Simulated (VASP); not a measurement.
# Dynamics of In2HgTe4 at finite temperature, part 3 of 4

Wanted: temperature and structure of In2HgTe4 along a short trajectory. The start is a cell from a database of measured crystal structures.

VASP 6.6.1; PBEsol; plane waves and PAW (Hg, Te, In).

So far. Step 2 (Relax the host): The run ended after 12 ionic steps, 0.183 eV below its first step, once forces and stress met EDIFFG = -0.02.

### 3. Molecular dynamics

System of this step: In2HgTe4. The structure is tetragonal, space group I-4 (No. 82). The conventional cell has a = 6.248 Å, b = 6.248 Å, c = 12.374 Å, α = 90.00°, β = 90.00°, γ = 90.00°. Nearest to Hg lie 4 Te at 2.83 Å. Nearest to Te lie 2 In at 2.82 to 2.83 Å and 1 Hg at 2.83 Å. In has 4 Te at 2.82 Å nearest. Nearest to In lie 4 Te at 2.83 Å. Farther neighbours and most contacts between anions are not listed.

Few k-points, a looser threshold and, at fixed cell, a modest cutoff make many steps affordable, at some cost in the accuracy of forces and more in that of pressure. The electronic smearing is set to the highest ionic temperature of the stage, and to no less than 300 K.

File INCAR:

```
SYSTEM = In2HgTe4
PREC = Normal
ENCUT = 220
EDIFF = 1E-04
NELM = 120
ISMEAR = -1
SIGMA = 0.0776
LREAL = Auto
ALGO = VeryFast
GGA = PS
LWAVE = .FALSE.
LCHARG = .FALSE.
NCORE = 4
IBRION = 0
NSW = 200
POTIM = 2
TEBEG = 900
TEEND = 900
ISYM = 0
ISIF = 2
NELMIN = 4
MAXMIX = 40
NBLOCK = 1
RANDOM_SEED = 733646 0 0
NWRITE = 1
MDALGO = 1
ANDERSEN_PROB = 0.1
```

File POSCAR:

```
In2HgTe4
1.0
    0.0000000000      0.0000000000     12.3741628198
    6.2481421410     -6.2481421222      0.0000000000
    6.2481421222      6.2481421410    -12.3741628198
Hg Te In
4 16 8
Direct
    0.0000000000      0.0000000000      0.0000000000
    0.0000000000      0.0000000000      0.5000000000
    0.5000000000      0.5000000000      0.0000000000
    0.5000000000      0.5000000000      0.5000000000
    0.3903249738      0.2490819420      0.0306520198
    0.3903249738      0.2490819421      0.5306520198
    0.8903249738      0.7490819420      0.0306520198
    0.8903249738      0.7490819420      0.5306520198
    0.8894089881      0.9693479802      0.2490819421
    0.8894089881      0.9693479802      0.7490819421
    0.3894089881      0.4693479802      0.2490819421
    0.3894089881      0.4693479802      0.7490819421
    0.3290209342      0.7509180580      0.4693479802
    0.3290209342      0.7509180579      0.9693479802
    0.8290209342      0.2509180579      0.4693479802
    0.8290209342      0.2509180579      0.9693479802
    0.3912451040      0.0306520198      0.2509180580
    0.3912451040      0.0306520198      0.7509180580
    0.8912451040      0.5306520198      0.2509180580
    0.8912451040      0.5306520198      0.7509180580
    0.5000000000      0.0000000000      0.0000000000
    0.5000000000      0.0000000000      0.5000000000
    0.0000000000      0.5000000000      0.0000000000
    0.0000000000      0.5000000000      0.5000000000
    0.5000000000      0.7500000000      0.2500000000
    0.5000000000      0.7500000000      0.7500000000
    0.0000000000      0.2500000000      0.2500000000
    0.0000000000      0.2500000000      0.7500000000
```

File KPOINTS:

```
Automatic mesh
0
Gamma
1 1 1
0 0 0
```

PAW data sets: Hg, Te and In (PBE family, release 64).

Run with:

```bash
$ mpirun -np 4 vasp_gam
```

Output:

```text
[banner, memory and clock lines left out]
running    4 mpi-ranks, on    1 nodes
 distrk:  each k-point on    4 cores,    1 groups
 distr:  one band on    4 cores,    1 groups

 POSCAR found type information on POSCAR HgTeIn
 POSCAR found :  3 types and      28 ions
 [... a notice as in an earlier step ...]

 LDA part: xc-table for (Slater+PW92), standard interpolation
 POSCAR, INCAR and KPOINTS ok, starting setup
 FFT: planning ... GRIDC
 FFT: planning ... GRID_SOFT
 FFT: planning ... GRID
 WAVECAR not read
 prediction of wavefunctions initialized - no I/O
 entering main loop
       N       E                     dE             d eps       ncg     rms          rms(c)
RMM:   1     0.149455553342E+04    0.14946E+04   -0.33858E+04   100   0.634E+02
RMM:   2     0.383220703358E+03   -0.11113E+04   -0.11264E+04   100   0.193E+02
RMM:   3     0.915613832312E+02   -0.29166E+03   -0.36282E+03   100   0.105E+02
RMM:   4    -0.812391143842E+01   -0.99685E+02   -0.10768E+03   100   0.636E+01
RMM:   5    -0.491286429297E+02   -0.41005E+02   -0.35825E+02   100   0.334E+01
RMM:   6    -0.679395663650E+02   -0.18811E+02   -0.14756E+02   100   0.218E+01
RMM:   7    -0.765820185524E+02   -0.86425E+01   -0.72655E+01   100   0.130E+01
RMM:   8    -0.805567437414E+02   -0.39747E+01   -0.34366E+01   100   0.928E+00
RMM:   9    -0.833721398715E+02   -0.28154E+01   -0.27202E+01   232   0.559E+00
RMM:  10    -0.836134919707E+02   -0.24135E+00   -0.27303E+00   230   0.197E+00
RMM:  11    -0.836498750224E+02   -0.36383E-01   -0.24758E-01   238   0.732E-01
RMM:  12    -0.836547358054E+02   -0.48608E-02   -0.45876E-02   229   0.315E-01    0.234E+01
RMM:  13    -0.806542142912E+02    0.30005E+01   -0.89105E+00   354   0.602E+00    0.161E+01
RMM:  14    -0.802608157937E+02    0.39340E+00   -0.13791E+00   297   0.182E+00    0.479E+00
RMM:  15    -0.802278415800E+02    0.32974E-01   -0.84395E-02   206   0.745E-01    0.852E-01
RMM:  16    -0.802278919766E+02   -0.50397E-04   -0.51883E-02   205   0.401E-01    0.291E-01
RMM:  17    -0.802290523627E+02   -0.11604E-02   -0.55038E-03   206   0.172E-01    0.160E-01
RMM:  18    -0.802291111013E+02   -0.58739E-04   -0.96907E-04   186   0.727E-02
      1 T=   902. E= -.77082227E+02 F= -.80229111E+02 E0= -.80171104E+02  EK= 0.31469E+01 SP= 0.00E+00 SK= 0.00E+00
 bond charge predicted
       N       E                     dE             d eps       ncg     rms          rms(c)
RMM:   1    -0.802264917090E+02    0.25607E-02   -0.17865E+00   200   0.315E+00    0.700E-01
RMM:   2    -0.802347447719E+02   -0.82531E-02   -0.92091E-02   203   0.857E-01    0.148E-01
RMM:   3    -0.802360120386E+02   -0.12673E-02   -0.14959E-02   216   0.301E-01    0.238E-01
RMM:   4    -0.802361179326E+02   -0.10589E-03   -0.21573E-03   213   0.123E-01    0.197E-01
RMM:   5    -0.802360794292E+02    0.38503E-04   -0.52735E-04   176   0.589E-02
      2 T=   755. E= -.77600188E+02 F= -.80236079E+02 E0= -.80178617E+02  EK= 0.26359E+01 SP= 0.00E+00 SK= 0.00E+00
[... from here on, the cycles between the ionic steps are left out ...]
      4 T=   730. E= -.77665847E+02 F= -.80214422E+02 E0= -.80157711E+02  EK= 0.25486E+01 SP= 0.00E+00 SK= 0.00E+00
      7 T=   792. E= -.77349970E+02 F= -.80113009E+02 E0= -.80057868E+02  EK= 0.27630E+01 SP= 0.00E+00 SK= 0.00E+00
     10 T=   774. E= -.77228365E+02 F= -.79930821E+02 E0= -.79875436E+02  EK= 0.27025E+01 SP= 0.00E+00 SK= 0.00E+00
     13 T=   707. E= -.77272442E+02 F= -.79741115E+02 E0= -.79685131E+02  EK= 0.24687E+01 SP= 0.00E+00 SK= 0.00E+00
     16 T=   746. E= -.76974260E+02 F= -.79576264E+02 E0= -.79521033E+02  EK= 0.26020E+01 SP= 0.00E+00 SK= 0.00E+00
     19 T=   769. E= -.76797646E+02 F= -.79479955E+02 E0= -.79425777E+02  EK= 0.26823E+01 SP= 0.00E+00 SK= 0.00E+00
     22 T=   851. E= -.76451083E+02 F= -.79420150E+02 E0= -.79367660E+02  EK= 0.29691E+01 SP= 0.00E+00 SK= 0.00E+00
     25 T=   861. E= -.76389486E+02 F= -.79393022E+02 E0= -.79342332E+02  EK= 0.30035E+01 SP= 0.00E+00 SK= 0.00E+00
     28 T=   866. E= -.76329427E+02 F= -.79351193E+02 E0= -.79301367E+02  EK= 0.30218E+01 SP= 0.00E+00 SK= 0.00E+00
     31 T=  1049. E= -.75641417E+02 F= -.79303620E+02 E0= -.79253710E+02  EK= 0.36622E+01 SP= 0.00E+00 SK= 0.00E+00
     34 T=   876. E= -.76207811E+02 F= -.79265494E+02 E0= -.79218300E+02  EK= 0.30577E+01 SP= 0.00E+00 SK= 0.00E+00
     37 T=   810. E= -.76354499E+02 F= -.79180949E+02 E0= -.79136789E+02  EK= 0.28265E+01 SP= 0.00E+00 SK= 0.00E+00
     40 T=   713. E= -.76595806E+02 F= -.79085267E+02 E0= -.79042383E+02  EK= 0.24895E+01 SP= 0.00E+00 SK= 0.00E+00
     43 T=   725. E= -.76479574E+02 F= -.79010463E+02 E0= -.78967973E+02  EK= 0.25309E+01 SP= 0.00E+00 SK= 0.00E+00
     46 T=   771. E= -.76271304E+02 F= -.78961599E+02 E0= -.78918761E+02  EK= 0.26903E+01 SP= 0.00E+00 SK= 0.00E+00
     49 T=   808. E= -.76098925E+02 F= -.78920521E+02 E0= -.78876726E+02  EK= 0.28216E+01 SP= 0.00E+00 SK= 0.00E+00
     52 T=   732. E= -.76324155E+02 F= -.78880474E+02 E0= -.78834918E+02  EK= 0.25563E+01 SP= 0.00E+00 SK= 0.00E+00
     55 T=  1015. E= -.75325585E+02 F= -.78869596E+02 E0= -.78822647E+02  EK= 0.35440E+01 SP= 0.00E+00 SK= 0.00E+00
     58 T=   980. E= -.75404328E+02 F= -.78824719E+02 E0= -.78776815E+02  EK= 0.34204E+01 SP= 0.00E+00 SK= 0.00E+00
     61 T=   899. E= -.75598915E+02 F= -.78735335E+02 E0= -.78686173E+02  EK= 0.31364E+01 SP= 0.00E+00 SK= 0.00E+00
     64 T=   836. E= -.75710510E+02 F= -.78627144E+02 E0= -.78576693E+02  EK= 0.29166E+01 SP= 0.00E+00 SK= 0.00E+00
     67 T=   919. E= -.75341785E+02 F= -.78548340E+02 E0= -.78495569E+02  EK= 0.32066E+01 SP= 0.00E+00 SK= 0.00E+00
     70 T=   871. E= -.75541139E+02 F= -.78582355E+02 E0= -.78528582E+02  EK= 0.30412E+01 SP= 0.00E+00 SK= 0.00E+00
     73 T=  1032. E= -.74968314E+02 F= -.78568448E+02 E0= -.78509518E+02  EK= 0.36001E+01 SP= 0.00E+00 SK= 0.00E+00
     76 T=   908. E= -.75397188E+02 F= -.78565988E+02 E0= -.78501548E+02  EK= 0.31688E+01 SP= 0.00E+00 SK= 0.00E+00
     79 T=  1014. E= -.74919165E+02 F= -.78457689E+02 E0= -.78388597E+02  EK= 0.35385E+01 SP= 0.00E+00 SK= 0.00E+00
     82 T=  1047. E= -.74657191E+02 F= -.78311024E+02 E0= -.78236981E+02  EK= 0.36538E+01 SP= 0.00E+00 SK= 0.00E+00
     85 T=   983. E= -.74794180E+02 F= -.78224972E+02 E0= -.78147665E+02  EK= 0.34308E+01 SP= 0.00E+00 SK= 0.00E+00
     88 T=   910. E= -.74958312E+02 F= -.78135806E+02 E0= -.78057297E+02  EK= 0.31775E+01 SP= 0.00E+00 SK= 0.00E+00
     91 T=   870. E= -.75073473E+02 F= -.78111480E+02 E0= -.78033944E+02  EK= 0.30380E+01 SP= 0.00E+00 SK= 0.00E+00
     94 T=   865. E= -.75049991E+02 F= -.78069590E+02 E0= -.77992470E+02  EK= 0.30196E+01 SP= 0.00E+00 SK= 0.00E+00
     97 T=   907. E= -.74840297E+02 F= -.78005171E+02 E0= -.77927925E+02  EK= 0.31649E+01 SP= 0.00E+00 SK= 0.00E+00
    100 T=   763. E= -.75364382E+02 F= -.78026455E+02 E0= -.77947123E+02  EK= 0.26621E+01 SP= 0.00E+00 SK= 0.00E+00
    103 T=   894. E= -.74961614E+02 F= -.78080491E+02 E0= -.78001496E+02  EK= 0.31189E+01 SP= 0.00E+00 SK= 0.00E+00
    106 T=   795. E= -.75241520E+02 F= -.78017077E+02 E0= -.77937861E+02  EK= 0.27756E+01 SP= 0.00E+00 SK= 0.00E+00
    109 T=   754. E= -.75190587E+02 F= -.77823467E+02 E0= -.77743494E+02  EK= 0.26329E+01 SP= 0.00E+00 SK= 0.00E+00
    112 T=   911. E= -.74459167E+02 F= -.77637222E+02 E0= -.77557273E+02  EK= 0.31781E+01 SP= 0.00E+00 SK= 0.00E+00
    115 T=   665. E= -.75197099E+02 F= -.77519167E+02 E0= -.77439556E+02  EK= 0.23221E+01 SP= 0.00E+00 SK= 0.00E+00
    118 T=   793. E= -.74781992E+02 F= -.77547977E+02 E0= -.77467919E+02  EK= 0.27660E+01 SP= 0.00E+00 SK= 0.00E+00
    121 T=   882. E= -.74527346E+02 F= -.77606073E+02 E0= -.77525132E+02  EK= 0.30787E+01 SP= 0.00E+00 SK= 0.00E+00
    124 T=   814. E= -.74875368E+02 F= -.77717465E+02 E0= -.77636041E+02  EK= 0.28421E+01 SP= 0.00E+00 SK= 0.00E+00
    127 T=   713. E= -.75162927E+02 F= -.77652840E+02 E0= -.77570857E+02  EK= 0.24899E+01 SP= 0.00E+00 SK= 0.00E+00
    130 T=   755. E= -.75010759E+02 F= -.77645697E+02 E0= -.77563120E+02  EK= 0.26349E+01 SP= 0.00E+00 SK= 0.00E+00
    133 T=   804. E= -.74873759E+02 F= -.77681136E+02 E0= -.77597196E+02  EK= 0.28074E+01 SP= 0.00E+00 SK= 0.00E+00
    136 T=   815. E= -.74899114E+02 F= -.77743040E+02 E0= -.77658055E+02  EK= 0.28439E+01 SP= 0.00E+00 SK= 0.00E+00
    139 T=   894. E= -.74624318E+02 F= -.77744104E+02 E0= -.77656089E+02  EK= 0.31198E+01 SP= 0.00E+00 SK= 0.00E+00
    142 T=   763. E= -.75051241E+02 F= -.77714903E+02 E0= -.77624834E+02  EK= 0.26637E+01 SP= 0.00E+00 SK= 0.00E+00
    145 T=   824. E= -.74831976E+02 F= -.77708286E+02 E0= -.77617893E+02  EK= 0.28763E+01 SP= 0.00E+00 SK= 0.00E+00
    148 T=   802. E= -.74901764E+02 F= -.77699642E+02 E0= -.77608508E+02  EK= 0.27979E+01 SP= 0.00E+00 SK= 0.00E+00
    151 T=   768. E= -.75055850E+02 F= -.77734621E+02 E0= -.77643084E+02  EK= 0.26788E+01 SP= 0.00E+00 SK= 0.00E+00
    154 T=   826. E= -.74855797E+02 F= -.77737076E+02 E0= -.77642360E+02  EK= 0.28813E+01 SP= 0.00E+00 SK= 0.00E+00
    157 T=   940. E= -.74404372E+02 F= -.77684599E+02 E0= -.77586989E+02  EK= 0.32802E+01 SP= 0.00E+00 SK= 0.00E+00
    160 T=   993. E= -.74189761E+02 F= -.77656836E+02 E0= -.77557986E+02  EK= 0.34671E+01 SP= 0.00E+00 SK= 0.00E+00
    163 T=   942. E= -.74286855E+02 F= -.77575578E+02 E0= -.77475827E+02  EK= 0.32887E+01 SP= 0.00E+00 SK= 0.00E+00
    166 T=   915. E= -.74414092E+02 F= -.77607831E+02 E0= -.77507473E+02  EK= 0.31937E+01 SP= 0.00E+00 SK= 0.00E+00
    169 T=   989. E= -.74217702E+02 F= -.77669726E+02 E0= -.77567828E+02  EK= 0.34520E+01 SP= 0.00E+00 SK= 0.00E+00
    172 T=   913. E= -.74589221E+02 F= -.77775971E+02 E0= -.77672138E+02  EK= 0.31867E+01 SP= 0.00E+00 SK= 0.00E+00
    175 T=   983. E= -.74527244E+02 F= -.77957391E+02 E0= -.77849903E+02  EK= 0.34301E+01 SP= 0.00E+00 SK= 0.00E+00
    178 T=   865. E= -.75052951E+02 F= -.78072380E+02 E0= -.77962347E+02  EK= 0.30194E+01 SP= 0.00E+00 SK= 0.00E+00
    181 T=   860. E= -.75123552E+02 F= -.78125481E+02 E0= -.78014489E+02  EK= 0.30019E+01 SP= 0.00E+00 SK= 0.00E+00
    184 T=   930. E= -.74947744E+02 F= -.78193978E+02 E0= -.78080181E+02  EK= 0.32462E+01 SP= 0.00E+00 SK= 0.00E+00
    187 T=   966. E= -.74812156E+02 F= -.78184950E+02 E0= -.78068562E+02  EK= 0.33728E+01 SP= 0.00E+00 SK= 0.00E+00
    190 T=   957. E= -.74847815E+02 F= -.78188751E+02 E0= -.78069269E+02  EK= 0.33409E+01 SP= 0.00E+00 SK= 0.00E+00
    193 T=   979. E= -.74789673E+02 F= -.78207708E+02 E0= -.78085781E+02  EK= 0.34180E+01 SP= 0.00E+00 SK= 0.00E+00
    196 T=   891. E= -.75084546E+02 F= -.78195017E+02 E0= -.78072253E+02  EK= 0.31105E+01 SP= 0.00E+00 SK= 0.00E+00
    199 T=   837. E= -.75141269E+02 F= -.78062918E+02 E0= -.77941349E+02  EK= 0.29216E+01 SP= 0.00E+00 SK= 0.00E+00
 bond charge predicted
 prediction of wavefunctions
       N       E                     dE             d eps       ncg     rms          rms(c)
RMM:   1    -0.780517228910E+02    0.11189E-01   -0.32524E-01   200   0.131E+00    0.387E-01
RMM:   2    -0.780537306430E+02   -0.20078E-02   -0.25146E-02   203   0.381E-01    0.265E-01
RMM:   3    -0.780541454588E+02   -0.41482E-03   -0.53529E-03   215   0.147E-01    0.184E-01
RMM:   4    -0.780541484346E+02   -0.29758E-05   -0.83647E-04   177   0.654E-02
    200 T=   996. E= -.74578784E+02 F= -.78054148E+02 E0= -.77932679E+02  EK= 0.34754E+01 SP= 0.00E+00 SK= 0.00E+00
 bond charge predicted
 prediction of wavefunctions
 wavefunctions rotated
```

The job ended after 7.4 min (4 MPI ranks of AMD EPYC 7R43, shared host; peak memory 0.55 GiB).

(Part 3 of 4 ends here.)

[Lines on the potential files, build, host, timing and source positions are cut from VASP's logs without a mark.]

[Logs are printed without paths, hosts, clocks, repeated set-up lines and the standing remarks that a program may print on its own settings, such as how far it seeks lower states.]

[Hosts, paths, dates, database ids (printed as entryN), source tags and the programs' standing remarks are cut or masked in the printed files.]

[Runs that stopped without an error message from VASP are left out.]
